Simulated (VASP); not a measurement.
# Ga: structure and properties in VASP, part 4 of 4

What structure does Ga take at this level, and what are its properties? The start is a cell from a database of measured crystal structures.

VASP 6.6.1; rev-vdW-DF2; plane waves and PAW (Ga_d).

Still holding for the runs below: The k-mesh is coarse for a metal.

So far. Step 5 (Bands along the symmetry lines (rev-vdW-DF2)): There is no gap at this level. Step 6 (Total and projected DOS (rev-vdW-DF2)): The finer mesh and the other smearing move the Fermi level by -0.05 eV from the 5×5×4 run, one measure of the sampling error in the zero of the bands above. Of the states within 0.3 eV of the Fermi level, the largest shares in the PAW spheres are Ga p 43 % and Ga s 9 %. The relaxed cell has a, b, c = 4.580, 7.596, 4.525 Å (conventional setting).

**7. Electric field gradients (rev-vdW-DF2)**

Field gradients probe how far the charge around each nucleus departs from cubic symmetry; LASPH keeps the non-spherical terms inside the spheres.

Contents of INCAR:

```
SYSTEM = Ga
PREC = Accurate
ENCUT = 400
EDIFF = 1E-07
NELM = 100
ISMEAR = 1
SIGMA = 0.2
LREAL = .FALSE.
ALGO = Normal
GGA = MK
AGGAC = 0
LUSE_VDW = .TRUE.
PARAM1 = 0.1234
PARAM2 = 0.711357
ZAB_VDW = -1.8867
LASPH = .TRUE.
NBANDS = 32
LORBIT = 11
LWAVE = .FALSE.
LCHARG = .FALSE.
KPAR = 4
LEFG = .TRUE.
```

Contents of POSCAR:

```
Ga
1.0
    2.2898477691     -3.7980856546      0.0000000000
    2.2898477691      3.7980856546      0.0000000000
    0.0000000000      0.0000000000      4.5251163768
Ga
4
Direct
    0.8428800631      0.1571199369      0.9119278231
    0.3428800631      0.6571199369      0.5880721769
    0.1571199369      0.8428800631      0.0880721769
    0.6571199369      0.3428800631      0.4119278231
```

Contents of KPOINTS:

```
Automatic mesh
0
Gamma
5 5 4
0 0 0
```

The projector-augmented-wave data sets are Ga_d (PBE family, release 64).

Launch:

```
$ mpirun -np 4 vasp_std
```

Output:

```text
[... set-up lines as in an earlier step ...]
 entering main loop
       N       E                     dE             d eps       ncg     rms          rms(c)
[... 1 cycle as in an earlier step ...]
DAV:   2     0.382238219343E+02   -0.30354E+03   -0.29807E+03  1808   0.509E+02
DAV:   3     0.121612563692E+01   -0.37008E+02   -0.36810E+02  1976   0.140E+02
DAV:   4     0.220938845743E+00   -0.99519E+00   -0.99445E+00  1912   0.277E+01
DAV:   5     0.199275350158E+00   -0.21663E-01   -0.21659E-01  2144   0.405E+00    0.240E+00
DAV:   6     0.283205593390E+00    0.83930E-01   -0.19942E-01  2072   0.614E+00    0.130E+00
DAV:   7     0.299931068537E+00    0.16725E-01   -0.56551E-02  2440   0.262E+00    0.303E-01
DAV:   8     0.300778712101E+00    0.84764E-03   -0.13496E-02  1880   0.129E+00    0.454E-02
DAV:   9     0.300631720538E+00   -0.14699E-03   -0.91821E-04  1960   0.332E-01    0.249E-02
DAV:  10     0.300622394609E+00   -0.93259E-05   -0.19432E-04  2040   0.157E-01    0.505E-03
DAV:  11     0.300621704308E+00   -0.69030E-06   -0.32671E-05  1992   0.703E-02    0.454E-03
DAV:  12     0.300621986735E+00    0.28243E-06   -0.70130E-06  2008   0.304E-02    0.417E-04
DAV:  13     0.300621891693E+00   -0.95042E-07   -0.83863E-07  2288   0.676E-03
ion   1
     0.0000000     0.0000000    -0.0884523     0.0027671     0.0000000    -0.0633382
     0.0000481     0.0000000    -0.0884523     0.0027671     0.0000000    -0.0633382
     0.0000628     0.0000000    -0.0884523     0.0027671     0.0000000    -0.0633382
     0.0000820     0.0000000    -0.0884523     0.0027671     0.0000000    -0.0633382
     0.0001070     0.0000000    -0.0884523     0.0027671     0.0000000    -0.0633382

     0.0000000     0.0000000   -21.7117105     1.6604925     0.0000000   -21.3713561
     0.0000481     0.0000000   -21.7109531     1.6604297     0.0000000   -21.3705996
     0.0000628     0.0000000   -21.7105954     1.6604000     0.0000000   -21.3702411
     0.0000820     0.0000000   -21.7100548     1.6603551     0.0000000   -21.3696987
     0.0001070     0.0000000   -21.7092421     1.6602875     0.0000000   -21.3688824

ion   2
     0.0000000     0.0000000     0.0884523     0.0027671     0.0000000    -0.0633382
     0.0000481     0.0000000     0.0884523     0.0027671     0.0000000    -0.0633382
     0.0000628     0.0000000     0.0884523     0.0027671     0.0000000    -0.0633382
     0.0000820     0.0000000     0.0884523     0.0027671     0.0000000    -0.0633382
     0.0001070     0.0000000     0.0884523     0.0027671     0.0000000    -0.0633382

     0.0000000     0.0000000    21.7117105     1.6604925     0.0000000   -21.3713561
     0.0000481     0.0000000    21.7109531     1.6604297     0.0000000   -21.3705996
     0.0000628     0.0000000    21.7105954     1.6604000     0.0000000   -21.3702411
     0.0000820     0.0000000    21.7100548     1.6603551     0.0000000   -21.3696987
     0.0001070     0.0000000    21.7092421     1.6602875     0.0000000   -21.3688824

ion   3
     0.0000000     0.0000000    -0.0884523     0.0027671    -0.0000000    -0.0633382
     0.0000481     0.0000000    -0.0884523     0.0027671    -0.0000000    -0.0633382
     0.0000628     0.0000000    -0.0884523     0.0027671    -0.0000000    -0.0633382
     0.0000820     0.0000000    -0.0884523     0.0027671    -0.0000000    -0.0633382
     0.0001070     0.0000000    -0.0884523     0.0027671    -0.0000000    -0.0633382

     0.0000000     0.0000000   -21.7117105     1.6604925    -0.0000000   -21.3713561
     0.0000481     0.0000000   -21.7109531     1.6604297    -0.0000000   -21.3705996
     0.0000628     0.0000000   -21.7105954     1.6604000    -0.0000000   -21.3702411
     0.0000820     0.0000000   -21.7100548     1.6603551    -0.0000000   -21.3696987
     0.0001070     0.0000000   -21.7092421     1.6602875    -0.0000000   -21.3688824

ion   4
     0.0000000     0.0000000     0.0884523     0.0027671     0.0000000    -0.0633382
     0.0000481     0.0000000     0.0884523     0.0027671     0.0000000    -0.0633382
     0.0000628     0.0000000     0.0884523     0.0027671     0.0000000    -0.0633382
     0.0000820     0.0000000     0.0884523     0.0027671     0.0000000    -0.0633382
     0.0001070     0.0000000     0.0884523     0.0027671     0.0000000    -0.0633382

     0.0000000     0.0000000    21.7117105     1.6604925     0.0000000   -21.3713561
     0.0000481     0.0000000    21.7109531     1.6604297     0.0000000   -21.3705996
     0.0000628     0.0000000    21.7105954     1.6604000     0.0000000   -21.3702411
     0.0000820     0.0000000    21.7100548     1.6603551     0.0000000   -21.3696987
     0.0001070     0.0000000    21.7092421     1.6602875     0.0000000   -21.3688824

   1 F= 0.30062189E+00 E0= 0.30116967E+00  d E =-.164334E-02
```

It took 50 s on 4 MPI ranks of Intel Xeon Platinum 8259CL at 2.50GHz (Skylake/Cascade Lake), shared host; peak memory 1.4 GiB.

Parts of OUTCAR (step 7):

```text
   NELECT =      52.0000    total number of electrons

 E-fermi :   4.8144

 k-point     1 :       0.0000    0.0000    0.0000
  band No.  band energies     occupation
    ...
     22       0.6135      2.00000
     23       1.1606      2.00000
     24       2.8290      2.00000
     25       3.0927      2.00000
     26       4.3337      2.00353
     27       5.6944     -0.00000
     28       5.9172     -0.00000
     29       5.9950     -0.00000
     30       9.7677      0.00000
     31      10.2658      0.00000
    ...

Total vdW correction in eV:      9.8344059

  Total        0.0241618     -0.0024933     -0.0014196      0.0000000      0.0000000      0.0000000
  in kB        0.4918235     -0.0507529     -0.0288961      0.0000000      0.0000000      0.0000000
  external PRESSURE =       0.1373915 kB  Pullay stress =       0.0000000 kB

 POSITION                                       TOTAL-FORCE (eV/Angst)
 -----------------------------------------------------------------------------------
      2.28985     -2.60458      4.12658         0.000000      0.003019     -0.000293
      2.28985      1.19351      2.66110         0.000000      0.003019      0.000293
      2.28985      2.60458      0.39854         0.000000     -0.003019      0.000293
      2.28985     -1.19351      1.86402         0.000000     -0.003019     -0.000293
 -----------------------------------------------------------------------------------
    total drift:                                0.000000      0.000000      0.000000

  FREE ENERGIE OF THE ION-ELECTRON SYSTEM (eV)
  ---------------------------------------------------
  free  energy   TOTEN  =         0.3006218917 eV

  energy  without entropy=        0.3022652313  energy(sigma->0) =        0.30116967

Total vdW correction in eV:      9.8344109

 Electric field gradients after diagonalization (V/A^2)
 (convention: |V_zz| > |V_xx| > |V_yy|)
----------------------------------------------------------------------
 ion       V_xx      V_yy      V_zz     asymmetry (V_yy - V_xx)/ V_zz
----------------------------------------------------------------------
   1      24.101    13.404   -37.506       0.285
   2      24.101    13.404   -37.506       0.285
   3      24.101    13.404   -37.506       0.285
   4      24.101    13.404   -37.506       0.285
----------------------------------------------------------------------

[... 12 parts as in an earlier step ...]

[... 5 further parts left out ...]
```

This step gave:

| Property | Result |
| --- | --- |
| bands | 32 |
| irreducible k-points | 27 |
| free energy (TOTEN) | 0.3006 eV |
| Fermi energy | 4.814 eV |
| pressure | 0.01374 GPa |

Electric field gradients, by row:

```
atom  Vxx (V/Å²)  Vyy (V/Å²)  Vzz (V/Å²)  asymmetry
 Ga1        24.1        13.4      -37.51      0.285
 Ga2        24.1        13.4      -37.51      0.285
 Ga3        24.1        13.4      -37.51      0.285
 Ga4        24.1        13.4      -37.51      0.285
```

The largest gradient, -37.51 V/Å², sits on Ga1 and like sites; times the quadrupole moment of a nucleus that has one, it gives the coupling that NMR and NQR see.

**8. Summary of results**

```yaml
relaxed_volume: 19.68 Å³/atom
relaxed_conventional_cell_a_b_c: 4.580, 7.596, 4.525 Å
space_group_after_relaxing_within_0p02_a: Cmce (No. 64)
band_gap: none, a metal
dos_at_the_fermi_level: 0.538 states/eV/cell
largest_field_gradient_vzz: -37.51 V/Å² on Ga1
```

**Reading.** With rev-vdW-DF2, Ga relaxes to 19.68 Å³/atom in space group Cmce (held by the symmetry of the run) and comes out as a metal. Against the listed cell the volume lies +1.1 % (a +1.5 %, b -0.6 %, c +0.2 %). Bands along the symmetry lines (rev-vdW-DF2): Of the bands kept, 4 cross the Fermi level on this path. Spin-orbit coupling is left out; it would split some degenerate bands. The k-sampling is coarse for a metal, so the Fermi level, pressures and the shape of the cell carry errors. No search among competing phases was made. All values are for a static lattice at zero temperature.

[Lines on the potential files, build, host, timing and source positions are cut from VASP's logs without a mark.]

[Logs are printed without paths, hosts, clocks, repeated set-up lines and the standing remarks that a program may print on its own settings, such as how far it seeks lower states.]

[Hosts, paths, dates, database ids (printed as entryN), source tags and the programs' standing remarks are cut or masked in the printed files.]

[A measured line is paired with the nearest computed mode of its activity, which favours agreement.]

[In band tables of VASP the shares of atoms and orbitals are scaled to a sum of 1 inside the atoms' spheres.]
